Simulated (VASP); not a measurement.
# HfV2 (Fd-3m) in VASP: single point with PBEsol

Aim: the single point of HfV2 with PBEsol.

Everything below comes from runs of VASP 6.6.1. Logs are shortened: lines on timing, memory, paths and dates and some standing lists are left out, and cuts for length are marked.

## (1) The cell of the first run

The structure is cubic, space group Fd-3m (No. 227). The conventional cell has a = 7.221 Å, b = 7.221 Å, c = 7.221 Å, α = 90.00°, β = 90.00°, γ = 90.00°. Hf (site symmetry -43m) has 12 V at 2.99 Å and 4 Hf at 3.13 Å within 3.9 Å. V (site symmetry -3m) has 6 V at 2.55 Å and 6 Hf at 2.99 Å within 3.4 Å.

## (2) Single point, PBEsol, collinear spin, ferromagnetic start

INCAR reads:

```
  PREC = Accurate
  ENCUT = 500
  EDIFF = 1E-6
  ISMEAR = 0
  SIGMA = 0.1
  LREAL = False
  LASPH = True
  NELM = 200
  ALGO = Normal
  ISIF = 2
  LWAVE = False
  LCHARG = False
  ISPIN = 2
  MAGMOM = 0 0 0.3 0.3 0.3 0.3
  LORBIT = 11
  LMAXMIX = 4
  GGA = PS
  NBANDS = 49
  GGA_COMPAT = False
```

KPOINTS reads:

```
regular mesh
0
Gamma
  6 6 6
```

POSCAR reads:

```
HfV2
1.0
    0.0000000000      3.6103338754      3.6103338754
    3.6103338754      0.0000000000      3.6103338754
    3.6103338754      3.6103338754      0.0000000000
Hf V
2 4
Direct
    0.0000000000      0.0000000000      0.0000000000
    0.2500000000      0.2500000000      0.2500000000
    0.6250000000      0.6250000000      0.6250000000
    0.1250000000      0.6250000000      0.6250000000
    0.6250000000      0.6250000000      0.1250000000
    0.6250000000      0.1250000000      0.6250000000
```

Potentials or basis: VASP PAW PBE potentials, release 64 (Hf_pv, V_sv).

Launch:

```
$ cat potpaw_PBE.64/Hf_pv/POTCAR potpaw_PBE.64/V_sv/POTCAR > POTCAR
$ mpirun -np 1 vasp_std > vasp.out
```

OUTCAR:

```text
PREC = Accurate
   ENCUT = 500
   EDIFF = 1E-6
   ISMEAR = 0
   LREAL = False
   LASPH = True
   NELM = 200
   ISIF = 2
   ISPIN = 2
   LORBIT = 11
   GGA = PS

 ion  position               nearest neighbor table
   1  0.000  0.000  0.000-   3 2.99   5 2.99   6 2.99   3 2.99   4 2.99   5 2.99   3 2.99   4 2.99
                             6 2.99   4 2.99   5 2.99   6 2.99   2 3.13   2 3.13   2 3.13   2 3.13
   2  0.250  0.250  0.250-   4 2.99   5 2.99   6 2.99   3 2.99   4 2.99   6 2.99   3 2.99   4 2.99
                             5 2.99   3 2.99   5 2.99   6 2.99   1 3.13   1 3.13   1 3.13   1 3.13
   3  0.625  0.625  0.625-   4 2.55   5 2.55   6 2.55   5 2.55   6 2.55   4 2.55   1 2.99   2 2.99
                             1 2.99   2 2.99   1 2.99   2 2.99
   4  0.125  0.625  0.625-   3 2.55   5 2.55   6 2.55   3 2.55   5 2.55   6 2.55   2 2.99   1 2.99
                             1 2.99   2 2.99   2 2.99   1 2.99
   5  0.625  0.625  0.125-   3 2.55   3 2.55   4 2.55   6 2.55   6 2.55   4 2.55   1 2.99   2 2.99
                             1 2.99   2 2.99   1 2.99   2 2.99
   6  0.625  0.125  0.625-   3 2.55   5 2.55   3 2.55   4 2.55   5 2.55   4 2.55   2 2.99   1 2.99
                             2 2.99   2 2.99   1 2.99   1 2.99

  LATTYP: Found a face centered cubic cell.
 ALAT       =     7.2206677508

  Lattice vectors:

 A1 = (   0.0000000000,   3.6103338754,   3.6103338754)
 A2 = (   3.6103338754,   0.0000000000,   3.6103338754)
 A3 = (   3.6103338754,   3.6103338754,   0.0000000000)

Analysis of symmetry for initial positions (statically):
=====================================================================
 Subroutine PRICEL returns:
 Original cell was already a primitive cell.

 Routine SETGRP: Setting up the symmetry group for a
 face centered cubic supercell.

 Subroutine GETGRP returns: Found 48 space group operations
 (whereof 24 operations were pure point group operations)
 out of a pool of 48 trial point group operations.

The static configuration has the point symmetry T_d .
 The point group associated with its full space group is O_h .

Analysis of symmetry for dynamics (positions and initial velocities):
=====================================================================
 Subroutine PRICEL returns:
 Original cell was already a primitive cell.

 Routine SETGRP: Setting up the symmetry group for a
 face centered cubic supercell.

 Subroutine GETGRP returns: Found 48 space group operations
 (whereof 24 operations were pure point group operations)
 out of a pool of 48 trial point group operations.

The dynamic configuration has the point symmetry T_d .
 The point group associated with its full space group is O_h .

Analysis of structural, dynamic, and magnetic symmetry:
=====================================================================
 Subroutine PRICEL returns:
 Original cell was already a primitive cell.

 Routine SETGRP: Setting up the symmetry group for a
 face centered cubic supercell.

 Subroutine GETGRP returns: Found 48 space group operations
 (whereof 24 operations were pure point group operations)
 out of a pool of 48 trial point group operations.

The overall configuration has the point symmetry T_d .
 The point group associated with its full space group is O_h .

 Subroutine INISYM returns: Found 48 space group operations
 (whereof 24 operations are pure point group operations),
 and found     1 'primitive' translations

----------------------------------------------------------------------------------------

                                     Primitive cell

  volume of cell :      94.1179

  direct lattice vectors                    reciprocal lattice vectors
     0.000000000  3.610333875  3.610333875    -0.138491347  0.138491347  0.138491347
     3.610333875  0.000000000  3.610333875     0.138491347 -0.138491347  0.138491347
     3.610333875  3.610333875  0.000000000     0.138491347  0.138491347 -0.138491347

  length of vectors
     5.105783131  5.105783131  5.105783131     0.239874049  0.239874049  0.239874049

  position of ions in fractional coordinates (direct lattice)
     0.000000000  0.000000000  0.000000000
     0.250000000  0.250000000  0.250000000
     0.625000000  0.625000000  0.625000000
     0.125000000  0.625000000  0.625000000
     0.625000000  0.625000000  0.125000000
     0.625000000  0.125000000  0.625000000

  ion indices of the primitive-cell ions
   primitive index   ion index
                 1           1
                 2           2
                 3           3
                 4           4
                 5           5
                 6           6

----------------------------------------------------------------------------------------

 KPOINTS: regular mesh

Automatic generation of k-mesh.
 Grid dimensions read from file:
 generate k-points for:    6    6    6

 Generating k-lattice:

  Cartesian coordinates                     Fractional coordinates (reciprocal lattice)
    -0.023081891  0.023081891  0.023081891     0.166666667  0.000000000  0.000000000
     0.023081891 -0.023081891  0.023081891     0.000000000  0.166666667  0.000000000
     0.023081891  0.023081891 -0.023081891     0.000000000  0.000000000  0.166666667

  Length of vectors
     0.039979008  0.039979008  0.039979008

  Shift w.r.t. Gamma in fractional coordinates (k-lattice)
     0.000000000  0.000000000  0.000000000

 Subroutine IBZKPT returns following result:
 ===========================================

 Found     16 irreducible k-points:

 Following reciprocal coordinates:
            Coordinates               Weight
  0.000000  0.000000  0.000000      1.000000
  0.166667  0.000000  0.000000      8.000000
  0.333333  0.000000  0.000000      8.000000
  0.500000  0.000000  0.000000      4.000000
  0.166667  0.166667  0.000000      6.000000
  0.333333  0.166667  0.000000     24.000000
[... 8 lines left out ...]
 -0.333333  0.333333  0.166667     24.000000
 -0.333333  0.500000  0.166667     12.000000
   k-points           NKPTS =     16   k-points in BZ     NKDIM =     16   number of bands    NBANDS=     49
   number of dos      NEDOS =    301   number of ions     NIONS =      6
   total plane-waves  NPLWV =  64000
   dimension x,y,z NGX =    40 NGY =   40 NGZ =   40
   dimension x,y,z NGXF=    80 NGYF=   80 NGZF=   80
   ions per type =               2   4
   NGX,Y,Z   is equivalent  to a cutoff of  13.02, 13.02, 13.02 a.u.
   NGXF,Y,Z  is equivalent  to a cutoff of  26.05, 26.05, 26.05 a.u.
 SYSTEM =  unknown system
   PREC   = accura    normal or accurate (medium, high low for compatibility)
   ISTART =      0    job   : 0-new  1-cont  2-samecut
   ICHARG =      2    charge: 1-file 2-atom 10-const
   ISPIN  =      2    spin polarized calculation?
   LNONCOLLINEAR =      F non collinear calculations
   LSORBIT =      F    spin-orbit coupling
   LASPH  =      T    aspherical Exc in radial PAW
   ENCUT  =  500.0 eV  36.75 Ry    6.06 a.u.   9.31  9.31  9.31*2*pi/ulx,y,z
   NELM   =    200;   NELMIN=  2; NELMDL= -5     # of ELM steps
   EDIFF  = 0.1E-05   stopping-criterion for ELM
   LREAL  =      F    real-space projection
   EDIFFG = 0.1E-04   stopping-criterion for IOM
   NSW    =      0    number of steps for IOM
   IBRION =     -1    ionic relax: 0-MD 1-quasi-New 2-CG
   NFREE  =      0    steps in history (QN), initial steepest desc. (CG)
   ISIF   =      2    stress and relaxation
   ISYM   =      2    0-nonsym 1-usesym 2-fastsym
   POTIM  = 0.5000    time-step for ionic-motion
   TEBEG  =    0.0;   TEEND  =   0.0 temperature during run
   PSTRESS=    0.0 pullay stress
   NELECT =      72.0000    total number of electrons
   NUPDOWN=      -1.0000    fix difference up-down
   EMIN   =  10.00;   EMAX   =-10.00  energy-range for DOS
   EFERMI =   0.00;   METHOD = LEGACY
   ISMEAR =     0;   SIGMA  =   0.10  broadening in eV -4-tet -1-fermi 0-gaus
   EFERMI_NEDOS =   21; number of points for ismear=-14 and -15
   IALGO  =     38    algorithm
   IMIX   =      4    mixing-type and parameters
     AMIX     =   0.40;   BMIX     =  1.00
     AMIX_MAG =   1.60;   BMIX_MAG =  1.00
  volume/ion in A,a.u.               =      15.69       105.86
  Fermi-wavevector in a.u.,A,eV,Ry     =   1.497252  2.829396 30.501054  2.241764
  Thomas-Fermi vector in A             =   2.609164
   LORBIT       =     11    0 simple, 1 ext, 2 COOP (PROOUT), +10 PAW based schemes
   GGA     = PS    functional components
   LHFCALC =     F    Hartree Fock is set to
   AEXX    =    0.0000 exact exchange contribution
   IVDW    =     0    specifies the selected vdW correction
   LEPSILON=     F    determine dielectric tensor
   LRPA    =     F    only Hartree local field effects (RPA)
 spin polarized calculation
 Gauss-broadening in eV      SIGMA  =   0.10
  energy-cutoff  :      500.00
  volume of cell :       94.12
 maximum number of plane-waves:      2421
 NGX is ok and might be reduce to    40
   NGX = 19   NGY = 19   NGZ = 19

 number of electron      72.0000024 magnetization       0.0031866

 Free energy of the ion-electron system (eV)
  ---------------------------------------------------
  ext. energy  EPLUGINS =         0.00000000
  ---------------------------------------------------
  free energy    TOTEN  =       -59.38533274 eV

  energy without entropy =      -59.31351732  energy(sigma->0) =      -59.34942503

 E-fermi :   7.4527     XC(G=0): -12.5479

 val. band max:        7.4405088144   @ k =  -0.1667   0.1667   0.0000
 cond. band min:       7.4622820223   @ k =   0.5000   0.3333   0.0000
 fundamental gap:      0.0217732079
 Fermi energy:         7.4526985277

 spin component 1

 k-point     1 :       0.0000    0.0000    0.0000
  band No.  band energies     occupation
      1     -55.7283      1.00000
      2     -55.5200      1.00000
      3     -55.5200      1.00000
      4     -55.5200      1.00000
      5     -30.3285      1.00000
      6     -29.8665      1.00000
[... 40 lines left out ...]
     47      11.2334      0.00000
     48      11.2334      0.00000
[... 763 lines left out ...]
     47      10.8570      0.00000
     48      10.8570      0.00000
 Fermi energy:         7.4526985277

 spin component 2

 k-point     1 :       0.0000    0.0000    0.0000
  band No.  band energies     occupation
      1     -55.7278      1.00000
      2     -55.5195      1.00000
      3     -55.5195      1.00000
      4     -55.5195      1.00000
      5     -30.3280      1.00000
      6     -29.8660      1.00000
[... 40 lines left out ...]
     47      11.2337      0.00000
     48      11.2337      0.00000
[... 763 lines left out ...]
     47      10.8573      0.00000
     48      10.8573      0.00000
 [bands above 48 left out]

------------------------ aborting loop because EDIFF is reached ----------------------------------------

  FORCE on cell =-STRESS in cart. coord.  units (eV):
  Direction    XX          YY          ZZ          XY          YZ          ZX
  --------------------------------------------------------------------------------------
  -------------------------------------------------------------------------------------
  Total       -0.1534924     -0.1534924     -0.1534924      0.0000000      0.0000000     -0.0000000
  in kB       -2.6129161     -2.6129161     -2.6129161      0.0000000      0.0000000     -0.0000000
  external PRESSURE =      -2.6129161 kB  Pullay stress =       0.0000000 kB

 VOLUME and BASIS-vectors are now :
 -----------------------------------------------------------------------------
  energy-cutoff  :      500.00
  volume of cell :       94.12
      direct lattice vectors                 reciprocal lattice vectors
     0.000000000  3.610333875  3.610333875    -0.138491347  0.138491347  0.138491347
     3.610333875  0.000000000  3.610333875     0.138491347 -0.138491347  0.138491347
     3.610333875  3.610333875  0.000000000     0.138491347  0.138491347 -0.138491347

 POSITION                                       TOTAL-FORCE (eV/Angst)
 -----------------------------------------------------------------------------------
      0.00000      0.00000      0.00000         0.000000      0.000000      0.000000
      1.80517      1.80517      1.80517        -0.000000     -0.000000     -0.000000
      4.51292      4.51292      4.51292         0.000000      0.000000      0.000000
      4.51292      2.70775      2.70775         0.000000      0.000000      0.000000
      2.70775      2.70775      4.51292         0.000000      0.000000      0.000000
      2.70775      4.51292      2.70775         0.000000      0.000000      0.000000
 -----------------------------------------------------------------------------------
    total drift:                                0.000000      0.000000      0.000000

  FREE ENERGIE OF THE ION-ELECTRON SYSTEM (eV)
  ---------------------------------------------------
  free  energy   TOTEN  =       -59.3853327407 eV

  energy  without entropy=      -59.3135173176  energy(sigma->0) =      -59.34942503

 total charge

# of ion       s       p       d       tot
------------------------------------------
    1        0.389   6.453   1.637   8.479
    2        0.389   6.453   1.637   8.479
    3        2.367   6.202   3.157  11.726
    4        2.367   6.202   3.157  11.726
    5        2.367   6.202   3.157  11.726
    6        2.367   6.202   3.157  11.726
--------------------------------------------------
tot         10.245  37.714  15.901  63.860

 magnetization (x)

# of ion       s       p       d       tot
------------------------------------------
    1       -0.000   0.000   0.000   0.000
    2       -0.000   0.000   0.000   0.000
    3        0.000   0.000   0.000   0.001
    4        0.000   0.000   0.000   0.001
    5        0.000   0.000   0.000   0.001
    6        0.000   0.000   0.000   0.001
--------------------------------------------------
tot          0.000   0.000   0.002   0.002
```

Wall time 3.3 min (1 thread of Intel Xeon Platinum 8375C at 2.90GHz (Ice Lake), shared host); peak memory 0.34 GiB.

Results:

```
Free energy                                           : -59.3853 eV
Pressure                                              : -0.3 GPa
Band gap on the k mesh                                : zero (filled and empty bands overlap)
Net moment                                            : 0.00 μB per cell
Valence electrons inside the program's atomic spheres : Hf 8.48; V 11.73
```

Levels at points of the mesh, in eV from the Fermi level:
Spin up:
```
           k point  band 34  band 35  band 36  band 37  band 38  band 39
(0.00, 0.00, 0.00)    -0.35     0.51     0.51     0.51     1.71     1.71
(0.50, 0.00, 0.00)    -0.30    -0.30     0.04     0.06     0.06     2.10
(0.50, 0.50, 0.00)    -0.38    -0.38    -0.38    -0.06    -0.06     0.63
```
Spin down:
```csv
k point,band 34,band 35,band 36,band 37,band 38,band 39
"(0.00, 0.00, 0.00)",-0.34,0.51,0.51,0.51,1.71,1.71
"(0.50, 0.00, 0.00)",-0.30,-0.30,0.04,0.06,0.06,2.10
"(0.50, 0.50, 0.00)",-0.38,-0.38,-0.38,-0.06,-0.06,0.63
```

Caveat: the PAW data sets were made with another functional, which shifts forces and pressure a little; spin-orbit coupling is left out, which moves the levels of the heavy elements.

The gap in the log of VASP goes by the Fermi energy; the results here count the filled bands.